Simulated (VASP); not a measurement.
A run of VASP 6.6.1:

INCAR

```
PREC = Accurate
ENCUT = 520
EDIFF = 1E-6
ISMEAR = 0
SIGMA = 0.1
LREAL = F
LASPH = T
NELM = 100
ALGO = Fast
ISIF = 2
LWAVE = F
LCHARG = F
GGA = PE
NBANDS = 18
```

KPOINTS

```
Automatic mesh
0
Gamma
  12 12 12
```

File POSCAR:

```
ZrCu
1.0
    3.2678216654      0.0000000000      0.0000000000
    0.0000000000      3.3166116292      0.0000000000
    0.0000000000      0.0000000000      3.3166116292
Zr Cu
1 1
Direct
    0.5000000000      0.5000000000      0.5000000000
    0.0000000000      0.0000000000      0.0000000000
```

Potentials or basis: VASP PAW PBE potentials, release 64 (Zr_sv, Cu).

Run with:

```console
$ cat potpaw_PBE.64/Zr_sv/POTCAR potpaw_PBE.64/Cu/POTCAR > POTCAR
$ mpirun -np 1 vasp_std > vasp.out
```

Hardware: 1 thread of Intel(R) Xeon(R) Platinum 8488C (Sapphire Rapids), on a shared host.

Q: Estimate the wall time of this run.

A: Wall time 98 s on 1 thread of Intel(R) Xeon(R) Platinum 8488C (Sapphire Rapids) (shared host), peak memory 0.25 GiB. Counts: scf iterations 21, k points 196.
